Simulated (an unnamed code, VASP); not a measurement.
# Cross-check of GeS between VASP and the unnamed code, part 2 of 2

One calculation is typed for both programs; each brings its own data sets. How far apart do they land? Of the first pair: The structure shown is the start of the unnamed-code relaxation below; VASP solves that cell, so the two are compared at the walk's first step.

VASP 6.6.1 and the unnamed code.

So far: Set-up; the unnamed code: relaxation, PBE with D3(BJ); VASP: single point, PBE with D3(BJ), start cell, pair 1.

## (3) VASP: single point, PBE with D3(BJ), start cell, pair 1 (continued)

Level of this step: PBE with D3(BJ); plane waves and PAW (S, Ge_d) (VASP).

Numbers of over 12 decimals in the logs are rounded to 6 here.

OUTCAR, selected parts (step 3):

```text
ion  position               nearest neighbor table
   1  0.849  0.250  0.495-   7 2.44   8 2.45   8 2.45
   2  0.651  0.750  0.995-   8 2.44   7 2.45   7 2.45
   3  0.349  0.250  0.005-   5 2.44   6 2.45   6 2.45
   4  0.151  0.750  0.505-   6 2.44   5 2.45   5 2.45
   5  0.124  0.250  0.135-   3 2.44   4 2.45   4 2.45
   6  0.376  0.750  0.635-   4 2.44   3 2.45   3 2.45
   7  0.624  0.250  0.365-   1 2.44   2 2.45   2 2.45
   8  0.876  0.750  0.865-   2 2.44   1 2.45   1 2.45

  LATTYP: Found a simple orthorhombic cell.
 ALAT       =     3.6448240000
 B/A-ratio  =     1.1950017340
 C/A-ratio  =     2.8946783164

 Subroutine GETGRP returns: Found  8 space group operations
 (whereof  2 operations were pure point group operations)

The static configuration has the point symmetry S_2 .
 The point group associated with its full space group is D_2h.

 Found    196 irreducible k-points:

   k-points           NKPTS =    196   k-points in BZ     NKDIM =    196   number of bands    NBANDS=     49

   dimension x,y,z NGX =    70 NGY =   24 NGZ =   30
   dimension x,y,z NGXF=   140 NGYF=   48 NGZF=   60

   ENCUT  =  410.0 eV  30.13 Ry    5.49 a.u.  17.42  6.02  7.19*2*pi/ulx,y,z

   NELECT =      80.0000    total number of electrons

 k-points in reciprocal lattice and weights: Automatic mesh
   0.00000000  0.00000000  0.00000000       0.001
   0.16666667  0.00000000  0.00000000       0.002
   0.33333333  0.00000000  0.00000000       0.002
   0.50000000  0.00000000  0.00000000       0.001
   0.00000000  0.08333333  0.00000000       0.002
   0.16666667  0.08333333  0.00000000       0.005
   0.33333333  0.08333333  0.00000000       0.005
   0.50000000  0.08333333  0.00000000       0.002
   0.00000000  0.16666667  0.00000000       0.002
[...]
0.33333333  0.50000000  0.50000000       0.002
   0.50000000  0.50000000  0.50000000       0.001

 average (electrostatic) potential at core
       1 -86.7154       2 -86.7154       3 -86.7154       4 -86.7154       5 -74.2695
       6 -74.2695       7 -74.2695       8 -74.2695

 E-fermi :   5.3746

 k-point     1 :       0.0000    0.0000    0.0000
  band No.  band energies     occupation
    ...
     36       2.6969      2.00000
     37       3.1773      2.00000
     38       3.9411      2.00000
     39       3.9475      2.00000
     40       4.7340      2.00000
     41       5.9877      0.00000
     42       7.4472      0.00000
     43       7.5940      0.00000
     44       7.8352      0.00000
     45       7.9927      0.00000
    ...

 k-point     2 :       0.1667    0.0000    0.0000
  band No.  band energies     occupation
    ...
     36       2.7179      2.00000
     37       3.1494      2.00000
     38       3.6441      2.00000
     39       4.0298      2.00000
     40       4.6980      2.00000
     41       6.3057      0.00000
     42       7.3806      0.00000
     43       7.5166      0.00000
     44       7.8003      0.00000
     45       8.1077      0.00000
    ...

 k-point     3 :       0.3333    0.0000    0.0000
  band No.  band energies     occupation
    ...
     36       2.8259      2.00000
     37       3.0705      2.00000
     38       3.1336      2.00000
     39       4.1976      2.00000
     40       4.5858      2.00000
     41       6.8955      0.00000
     42       7.2974      0.00000
     43       7.4018      0.00000
     44       7.6766      0.00000
     45       8.3601      0.00000
    ...

 Edisp (eV)   -2.62344

  Total       1.79712     1.52812     1.07220     0.00000     0.00000     0.00000
  in kB      17.19052    14.61741    10.25627     0.00000     0.00000     0.00000
  external pressure =       14.02 kB  Pullay stress =        0.00 kB

  energy-cutoff  :      410.00
  volume of cell :      167.49
      direct lattice vectors                 reciprocal lattice vectors
    10.550593000  0.000000000  0.000000000     0.094781402  0.000000000  0.000000000
     0.000000000  3.644824000  0.000000000     0.000000000  0.274361670  0.000000000
     0.000000000  0.000000000  4.355571000     0.000000000  0.000000000  0.229591023

 POSITION                                       TOTAL-FORCE (eV/Angst)
 -----------------------------------------------------------------------------------
      8.96145      0.91121      2.15509         0.084934     -0.000000     -0.027157
      6.86444      2.73362      4.33288        -0.084934      0.000000     -0.027157
      3.68615      0.91121      0.02269         0.084934     -0.000000      0.027157
      1.58914      2.73362      2.20048        -0.084934     -0.000000      0.027157
      1.31294      0.91121      0.58845        -0.095676     -0.000000     -0.032015
      3.96236      2.73362      2.76624         0.095676      0.000000     -0.032015
      6.58823      0.91121      1.58933        -0.095676     -0.000000      0.032015
      9.23766      2.73362      3.76712         0.095676      0.000000      0.032015
 -----------------------------------------------------------------------------------
    total drift:                               -0.001720     -0.000000      0.001121

  FREE ENERGIE OF THE ION-ELECTRON SYSTEM (eV)
  ---------------------------------------------------
  free  energy   TOTEN  =       -39.2349851580 eV

  energy  without entropy=      -39.2349851580  energy(sigma->0) =      -39.23498516

 total charge
# of ion       s       p       d       tot
------------------------------------------
    1        1.354   2.342   0.000   3.696
    2        1.354   2.342   0.000   3.696
    3        1.354   2.342   0.000   3.696
    4        1.354   2.342   0.000   3.696
    5        1.310   0.804  10.039  12.152
    6        1.310   0.804  10.039  12.152
    7        1.310   0.804  10.039  12.152
    8        1.310   0.804  10.039  12.152
--------------------------------------------------
tot         10.655  12.584  40.155  63.394

[... 3 further parts left out ...]
```

The run ends at a pressure of 1.40 GPa, with forces up to 0.10 eV/Å.

## (4) Comparison

Known differences besides the potentials themselves: the cutoff is 420 eV in the unnamed code and 410 eV in VASP. Total energies have different zeros and are not compared.

Forces (eV/Å; atoms numbered as in POSCAR):

```csv
atom,"unnamed code x, y, z","VASP x, y, z"
S1,"0.086, 0.000, -0.025","0.085, 0.000, -0.027"
S2,"-0.086, 0.000, -0.025","-0.085, 0.000, -0.027"
S3,"0.086, 0.000, 0.025","0.085, 0.000, 0.027"
S4,"-0.086, 0.000, 0.025","-0.085, 0.000, 0.027"
Ge5,"-0.099, 0.000, -0.029","-0.096, 0.000, -0.032"
Ge6,"0.099, 0.000, -0.029","0.096, 0.000, -0.032"
Ge7,"-0.099, 0.000, 0.029","-0.096, 0.000, 0.032"
Ge8,"0.099, 0.000, 0.029","0.096, 0.000, 0.032"
```

The forces differ by 2.2 meV/Å r.m.s., which is 4.0 % of the r.m.s. force of 0.055 eV/Å (both taken over all components).

## (5) the unnamed code: relaxation, PBE with D3(BJ)

This run makes the geometry at which the two programs are then compared. The cell compared in this pair holds 170.06 Å³, against 167.49 Å³ for the pair before.

The structure compared here is the end of the unnamed-code relaxation.

This is the run of step 2 again, met here at its other cell.

## (6) VASP: single point, PBE with D3(BJ), cell relaxed in part, pair 2

The same cell, functional, mesh and smearing now go to VASP, with its own data sets.

Contents of INCAR:

```
SYSTEM = GeS
PREC = Accurate
ENCUT = 500
EDIFF = 1E-06
NELM = 120
ISMEAR = 0
SIGMA = 0.02
LREAL = .FALSE.
ALGO = Normal
GGA = PE
IVDW = 12
NBANDS = 49
LORBIT = 11
LWAVE = .FALSE.
LCHARG = .FALSE.
ISIF = 2
LASPH = .TRUE.
GGA_COMPAT = .FALSE.
EFERMI = MIDGAP
KPAR = 2
```

Contents of POSCAR:

```
GeS
1.0
   10.5505928863      0.0000000000      0.0000000000
    0.0000000000      3.6448239344      0.0000000000
    0.0000000000      0.0000000000      4.4222529360
S Ge
4 4
Direct
    0.8498007594      0.2500000000      0.4944663445
    0.6501992406      0.7500000000      0.9944663445
    0.3498007594      0.2500000000      0.0055336555
    0.1501992406      0.7500000000      0.5055336555
    0.1231353444      0.2500000000      0.1400163967
    0.3768646556      0.7500000000      0.6400163967
    0.6231353444      0.2500000000      0.3599836033
    0.8768646556      0.7500000000      0.8599836033
```

Contents of KPOINTS:

```
Automatic mesh
0
Gamma
6 12 12
0 0 0
```

Potentials, in the order of the species: S and Ge_d (PBE family, release 64).

Started as:

```console
$ mpirun -np 2 vasp_std
```

The log of the run:

```text
[... set-up lines as in an earlier step ...]
 entering main loop
       N       E                     dE             d eps       ncg     rms          rms(c)
DAV:   1     0.926454868840E+03    0.92645E+03   -0.35692E+04 24422   0.353E+03
DAV:   2     0.150648275945E+03   -0.77581E+03   -0.74258E+03 19208   0.972E+02
DAV:   3    -0.221572540249E+02   -0.17281E+03   -0.16483E+03 22243   0.231E+02
DAV:   4    -0.369013188318E+02   -0.14744E+02   -0.14501E+02 23395   0.740E+01
[...]
DAV:  12    -0.366325795903E+02    0.21914E-05   -0.33954E-05 21965   0.264E-02    0.107E-02
DAV:  13    -0.366325816563E+02   -0.20660E-05   -0.97517E-06 20569   0.209E-02    0.481E-03
DAV:  14    -0.366325815680E+02    0.88305E-07   -0.11926E-06 14458   0.856E-03
   1 F= -.39249121E+02 E0= -.39249121E+02  d E =0.000000E+00
```

From OUTCAR (step 6):

```text
 Edisp (eV)   -2.61654

  Total       0.77248     0.55008    -0.08194     0.00000     0.00000     0.00000
  in kB       7.27786     5.18246    -0.77200     0.00000     0.00000     0.00000
  external pressure =        3.90 kB  Pullay stress =        0.00 kB

 POSITION                                       TOTAL-FORCE (eV/Angst)
 -----------------------------------------------------------------------------------
      8.96590      0.91121      2.18666        -0.000530      0.000000     -0.001598
      6.85999      2.73362      4.39778         0.000530      0.000000     -0.001598
      3.69061      0.91121      0.02447        -0.000530      0.000000      0.001598
      1.58469      2.73362      2.23560         0.000530     -0.000000      0.001598
      1.29915      0.91121      0.61919         0.002717      0.000000     -0.002900
      3.97615      2.73362      2.83031        -0.002717     -0.000000     -0.002900
      6.57445      0.91121      1.59194         0.002717     -0.000000      0.002900
      9.25144      2.73362      3.80307        -0.002717     -0.000000      0.002900
 -----------------------------------------------------------------------------------
    total drift:                                0.000000      0.000000      0.000000

  FREE ENERGIE OF THE ION-ELECTRON SYSTEM (eV)
  ---------------------------------------------------
  free  energy   TOTEN  =       -39.2491208503 eV

  energy  without entropy=      -39.2491208503  energy(sigma->0) =      -39.24912085

[... 1 part as in an earlier step ...]

[... 2 further parts left out ...]
[key lines of the parts left out:]
E-fermi :   5.2149
```

The run ends at a pressure of 0.39 GPa, with forces up to 0.0040 eV/Å.

## (7) Differences

What differs besides the data sets and the points named for the pairs above, as far as they apply: the cutoff is 420 eV in the unnamed code and 500 eV in VASP; the unnamed code's pressure holds a Pulay correction, VASP's none. Total energies have different zeros and are not compared.

Both answers:

```csv
quantity,unnamed code,VASP,difference
pressure (GPa),0.50,0.39,+0.11
gap on the k mesh (eV),1.275,1.280,-0.005
```

The largest component of a force difference here is 3 meV/Å. A gap on the mesh is an upper bound, since the band edges may lie between its points.

## (8) Summary of results

| Quantity | Value |
| --- | --- |
| r.m.s. force difference (single point, PBE with D3(BJ), start cell, pair 1) | 2.2 meV/Å |
| difference in gap on the k mesh (single point, PBE with D3(BJ), cell relaxed in part, pair 2) | -0.0046 eV |

**Reading.** The r.m.s. force difference is 2.2 meV/Å (single point, PBE with D3(BJ), start cell, pair 1), within the 12 meV/Å picked in this series as the mark of a large difference. How closely two codes agree says nothing of how well the functional describes the real material.

[Lines on the potential files, build, host, timing and source positions are cut from VASP's logs without a mark.]

[Logs are printed without paths, hosts, clocks, repeated set-up lines and the standing remarks that a program may print on its own settings, such as how far it seeks lower states.]

[Hosts, paths, dates, database ids (printed as entryN), source tags and the programs' standing remarks are cut or masked in the printed files.]

[VASP runs that did not converge can be left out without a line of their own.]
